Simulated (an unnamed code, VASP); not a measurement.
# ZrBrN in two plane-wave programs

Wanted: the spread between two codes on one cell, functional and k mesh. The cell is taken from a series of runs on this material, whose earlier steps may have relaxed, scaled, displaced or heated it; both programs get it as it stands.

Program: the unnamed code. Level of theory: plane waves, with VASP 6.6.1 beside it; PBE with D3(BJ). Results are calculated unless marked as measured.

## Step 1: The starting structure

Symmetry: Pmmn, No. 59, orthorhombic system. Conventional cell: a = 3.581 Å, b = 4.116 Å, c = 8.701 Å, α = 90.00°, β = 90.00°, γ = 90.00°. Zr has 4 N at 2.12 Å and 2 Br at 2.85 Å nearest. Br has 2 Zr at 2.85 Å nearest. N has 4 Zr at 2.12 Å nearest. Farther neighbours and most contacts between anions are not listed.

Structure file:

```
Zr Br N
1.0
     3.58100    0.00000    0.00000
     0.00000    4.11600    0.00000
     0.00000    0.00000    8.70100
Zr Br N
2 2 2
Direct
  0.00000 0.50000 0.09500
  0.50000 0.00000 0.90500
  0.50000 0.50000 0.35000
  0.00000 0.00000 0.65000
  0.50000 0.50000 0.96500
  0.00000 0.00000 0.03500
```

## Step 2: VASP: relaxation of cell and atoms, PBE with D3(BJ)

The relaxed volume is the usual yardstick between codes: in a stiff, nearly cubic crystal its relative difference is about their pressure difference at one cell divided by the bulk modulus.

Lines of VASP's logs that name or quote its potential files are left out.

Contents of INCAR:

```
SYSTEM = ZrBrN
PREC = Accurate
ENCUT = 600
EDIFF = 1E-07
NELM = 120
ISMEAR = 0
SIGMA = 0.02
LREAL = .FALSE.
ALGO = Normal
GGA = PE
IVDW = 12
NBANDS = 30
LASPH = .TRUE.
LORBIT = 11
LWAVE = .FALSE.
LCHARG = .FALSE.
ISIF = 3
IBRION = 2
NSW = 80
EDIFFG = -0.005
GGA_COMPAT = .FALSE.
NELMIN = 4
EFERMI = MIDGAP
KPAR = 2
```

Contents of POSCAR:

```
ZrBrN
1.0
    3.5810000000      0.0000000000      0.0000000000
    0.0000000000      4.1160000000      0.0000000000
    0.0000000000      0.0000000000      8.7010000000
Zr Br N
2 2 2
Direct
    0.0000000000      0.5000000000      0.0950000000
    0.5000000000      0.0000000000      0.9050000000
    0.5000000000      0.5000000000      0.3500000000
    0.0000000000      0.0000000000      0.6500000000
    0.5000000000      0.5000000000      0.9650000000
    0.0000000000      0.0000000000      0.0350000000
```

Contents of KPOINTS:

```
Automatic mesh
0
Gamma
6 6 4
0 0 0
```

Potentials, in the order of the species: Zr_sv, Br and N (PBE family, release 64).

Run with:

```
$ mpirun -np 2 vasp_std
```

Numbers of over 12 decimals in the logs are rounded to 6 here.

Output:

```text
[banner, memory and clock lines left out]
running    2 mpi-ranks, on    1 nodes
 distrk:  each k-point on    1 cores,    2 groups
 distr:  one band on    1 cores,    1 groups

 POSCAR found type information on POSCAR ZrBrN
 POSCAR found :  3 types and       6 ions
 LDA part: xc-table for (Slater+PW92), standard interpolation
 POSCAR, INCAR and KPOINTS ok, starting setup
 FFT: planning ... GRIDC
 FFT: planning ... GRID_SOFT
 FFT: planning ... GRID
 WAVECAR not read
 entering main loop
       N       E                     dE             d eps       ncg     rms          rms(c)
DAV:   1     0.467617605965E+03    0.46762E+03   -0.25641E+04  2880   0.166E+03
DAV:   2    -0.136769495865E+02   -0.48129E+03   -0.46562E+03  3602   0.414E+02
DAV:   3    -0.539290376871E+02   -0.40252E+02   -0.39791E+02  4402   0.110E+02
DAV:   4    -0.566076826803E+02   -0.26786E+01   -0.26750E+01  4426   0.240E+01
DAV:   5    -0.567081205965E+02   -0.10044E+00   -0.10043E+00  3884   0.383E+00    0.346E+01
DAV:   6    -0.467136792182E+02    0.99944E+01   -0.56156E+01  3346   0.379E+01    0.126E+01
DAV:   7    -0.467192431346E+02   -0.55639E-02   -0.40870E+00  4044   0.104E+01    0.832E+00
DAV:   8    -0.467193083109E+02   -0.65176E-04   -0.49846E-01  3484   0.431E+00    0.141E+00
DAV:   9    -0.467029348215E+02    0.16373E-01   -0.14336E-01  4010   0.188E+00    0.706E-01
DAV:  10    -0.467037612301E+02   -0.82641E-03   -0.14108E-02  3378   0.759E-01    0.317E-01
DAV:  11    -0.467039462079E+02   -0.18498E-03   -0.12556E-03  4150   0.229E-01    0.774E-02
DAV:  12    -0.467040656635E+02   -0.11946E-03   -0.39426E-04  4070   0.117E-01    0.254E-02
DAV:  13    -0.467040801175E+02   -0.14454E-04   -0.60689E-05  4242   0.480E-02    0.215E-02
DAV:  14    -0.467040805979E+02   -0.48037E-06   -0.74619E-06  3666   0.173E-02    0.822E-03
DAV:  15    -0.467040813857E+02   -0.78786E-06   -0.44150E-06  3850   0.115E-02    0.271E-03
DAV:  16    -0.467040815192E+02   -0.13343E-06   -0.53045E-07  2884   0.486E-03    0.163E-03
DAV:  17    -0.467040815908E+02   -0.71656E-07   -0.27203E-07  2780   0.266E-03
   1 F= -.48344058E+02 E0= -.48344058E+02  d E =-.483441E+02
[... from here on, the cycles between the ionic steps are left out ...]
   2 F= -.48431822E+02 E0= -.48431822E+02  d E =-.877640E-01
   3 F= -.48514398E+02 E0= -.48514398E+02  d E =-.170340E+00
  18 F= -.48535348E+02 E0= -.48535348E+02  d E =-.162819E-03
  19 F= -.48535392E+02 E0= -.48535392E+02  d E =-.437744E-04
  20 F= -.48535438E+02 E0= -.48535438E+02  d E =-.901706E-04
  21 F= -.48535444E+02 E0= -.48535444E+02  d E =-.960832E-04
  22 F= -.48535456E+02 E0= -.48535456E+02  d E =-.107541E-03
  23 F= -.48535504E+02 E0= -.48535504E+02  d E =-.485888E-04
  24 F= -.48535608E+02 E0= -.48535608E+02  d E =-.152111E-03
  25 F= -.48535629E+02 E0= -.48535629E+02  d E =-.173265E-03
  26 F= -.48535650E+02 E0= -.48535650E+02  d E =-.193905E-03
 curvature:  -5.02 expect dE=-0.338E-03 dE for cont linesearch -0.209E-06
 trial: gam= 0.33695 g(F)=  0.220E-04 g(S)=  0.453E-04 ort =-0.706E-05 (trialstep = 0.555E+00)
 search vector abs. value=  0.199E-03
 bond charge predicted
       N       E                     dE             d eps       ncg     rms          rms(c)
DAV:   1    -0.468923204516E+02   -0.24718E-03   -0.61410E-03  2880   0.453E-01    0.550E-02
DAV:   2    -0.468923016142E+02    0.18837E-04   -0.23210E-04  3254   0.868E-02    0.245E-02
DAV:   3    -0.468922893431E+02    0.12271E-04   -0.22686E-05  3546   0.315E-02    0.149E-02
DAV:   4    -0.468922863698E+02    0.29733E-05   -0.83798E-06  3836   0.177E-02    0.563E-03
DAV:   5    -0.468922860526E+02    0.31725E-06   -0.12924E-06  4400   0.608E-03    0.179E-03
DAV:   6    -0.468922859316E+02    0.12103E-06   -0.54916E-08  1692   0.149E-03    0.842E-04
DAV:   7    -0.468922858192E+02    0.11239E-06   -0.27802E-08  1458   0.117E-03    0.224E-04
DAV:   8    -0.468922858335E+02   -0.14345E-07   -0.84543E-09  1440   0.565E-04
  27 F= -.48535672E+02 E0= -.48535672E+02  d E =-.225500E-04
 trial-energy change:   -0.000023  1 .order   -0.000022   -0.000036   -0.000008
 step:   0.6793(harm=  0.7028)  dis= 0.00116  next Energy=   -48.535673 (dE=-0.234E-04)
 reached required accuracy - stopping structural energy minimisation
```

From OUTCAR (step 2):

```text
ion  position               nearest neighbor table
   1  0.000  0.500  0.095-   5 2.12   5 2.12   6 2.12   6 2.12   3 2.85   3 2.85   2 3.19   2 3.19
                             2 3.19   2 3.19
   2  0.500  0.000  0.905-   6 2.12   6 2.12   5 2.12   5 2.12   4 2.85   4 2.85   1 3.19   1 3.19
                             1 3.19   1 3.19
   3  0.500  0.500  0.350-   1 2.85   1 2.85
   4  0.000  0.000  0.650-   2 2.85   2 2.85
   5  0.500  0.500  0.965-   1 2.12   1 2.12   2 2.12   2 2.12
   6  0.000  0.000  0.035-   2 2.12   2 2.12   1 2.12   1 2.12

  LATTYP: Found a simple orthorhombic cell.
 ALAT       =     3.5810000000
 B/A-ratio  =     1.1493996090
 C/A-ratio  =     2.4297682212

 Subroutine GETGRP returns: Found  8 space group operations
 (whereof  4 operations were pure point group operations)

The static configuration has the point symmetry C_2v.
 The point group associated with its full space group is D_2h.

 Found     48 irreducible k-points:

   k-points           NKPTS =     48   k-points in BZ     NKDIM =     48   number of bands    NBANDS=     30

   dimension x,y,z NGX =    30 NGY =   36 NGZ =   70
   dimension x,y,z NGXF=    60 NGYF=   72 NGZF=  140

   ENCUT  =  600.0 eV  44.10 Ry    6.64 a.u.   7.15  8.22 17.38*2*pi/ulx,y,z

   NELECT =      48.0000    total number of electrons

 k-points in reciprocal lattice and weights: Automatic mesh
   0.00000000  0.00000000  0.00000000       0.007
   0.16666667  0.00000000  0.00000000       0.014
   0.33333333  0.00000000  0.00000000       0.014
   0.50000000  0.00000000  0.00000000       0.007
   0.00000000  0.16666667  0.00000000       0.014
   0.16666667  0.16666667  0.00000000       0.028
   0.33333333  0.16666667  0.00000000       0.028
   0.50000000  0.16666667  0.00000000       0.014
   0.00000000  0.33333333  0.00000000       0.014
[...]
0.33333333  0.50000000  0.50000000       0.014
   0.50000000  0.50000000  0.50000000       0.007

 Edisp (eV)   -1.64358

 average (electrostatic) potential at core
       1 -79.8487       2 -79.8487       3 -61.3618       4 -61.3618       5 -63.7407
       6 -63.7407

 E-fermi :   4.2796

 k-point     1 :       0.0000    0.0000    0.0000
  band No.  band energies     occupation
    ...
     20       1.9473      2.00000
     21       1.9874      2.00000
     22       2.1448      2.00000
     23       2.9251      2.00000
     24       3.3754      2.00000
     25       5.1839      0.00000
     26       6.5847      0.00000
     27       6.7130      0.00000
     28       7.7047      0.00000
     29       7.8022      0.00000
    ...

 k-point     2 :       0.1667    0.0000    0.0000
  band No.  band energies     occupation
    ...
     20       1.7948      2.00000
     21       1.8160      2.00000
     22       2.2081      2.00000
     23       2.2362      2.00000
     24       2.8472      2.00000
     25       5.8524      0.00000
     26       6.9789      0.00000
     27       7.0006      0.00000
     28       7.5419      0.00000
     29       7.7872      0.00000
    ...

 k-point     3 :       0.3333    0.0000    0.0000
  band No.  band energies     occupation
    ...
     20       1.3486      2.00000
     21       2.0440      2.00000
     22       2.0982      2.00000
     23       2.4596      2.00000
     24       2.5582      2.00000
     25       6.6527      0.00000
     26       6.8527      0.00000
     27       7.1581      0.00000
     28       7.3201      0.00000
     29       7.7409      0.00000
    ...

 Edisp (eV)   -1.64339

  Total      -0.02137     0.00683    -0.00240     0.00000     0.00000     0.00000
  in kB      -0.26725     0.08537    -0.03002     0.00000     0.00000     0.00000
  external pressure =       -0.07 kB  Pullay stress =        0.00 kB

  energy-cutoff  :      600.00
  volume of cell :      128.11
      direct lattice vectors                 reciprocal lattice vectors
     3.604071196  0.000000000  0.000000000     0.277463997  0.000000000  0.000000000
     0.000000000  4.107036789  0.000000000     0.000000000  0.243484549  0.000000000
     0.000000000  0.000000000  8.655152226     0.000000000  0.000000000  0.115538118

 POSITION                                       TOTAL-FORCE (eV/Angst)
 -----------------------------------------------------------------------------------
      0.00000      2.05352      0.88420         0.000000      0.000000     -0.000053
      1.80204      0.00000      7.77095         0.000000      0.000000      0.000053
      1.80204      2.05352      2.96984         0.000000      0.000000     -0.000228
      0.00000      0.00000      5.68531         0.000000      0.000000      0.000228
      1.80204      2.05352      8.36930         0.000000      0.000000      0.002981
      0.00000      0.00000      0.28586         0.000000      0.000000     -0.002981
 -----------------------------------------------------------------------------------
    total drift:                                0.000000     -0.000000      0.000000

  FREE ENERGIE OF THE ION-ELECTRON SYSTEM (eV)
  ---------------------------------------------------
  free  energy   TOTEN  =       -48.5356722699 eV

  energy  without entropy=      -48.5356722699  energy(sigma->0) =      -48.53567227

 reached required accuracy - stopping structural energy minimisation

 total charge
# of ion       s       p       d       tot
------------------------------------------
    1        2.183   6.037   1.540   9.759
    2        2.183   6.037   1.540   9.759
    3        1.613   3.271   0.015   4.900
    4        1.613   3.271   0.015   4.900
    5        1.260   2.504   0.000   3.764
    6        1.260   2.504   0.000   3.764
--------------------------------------------------
tot         10.111  23.625   3.110  36.846

[... 3 further parts left out ...]
```

The gap is read on the k-mesh alone, so it is an upper bound where the band edges lie off the mesh. The run keeps the 8 symmetry operations of its start, so it cannot find a distortion of lower symmetry.

(Continued in part 2 of 2.)

[Lines on the potential files, build, host, timing and source positions are cut from VASP's logs without a mark.]

[Logs are printed without paths, hosts, clocks, repeated set-up lines and the standing remarks that a program may print on its own settings, such as how far it seeks lower states.]

[Hosts, paths, dates, database ids (printed as entryN), source tags and the programs' standing remarks are cut or masked in the printed files.]

[VASP runs that did not converge can be left out without a line of their own.]
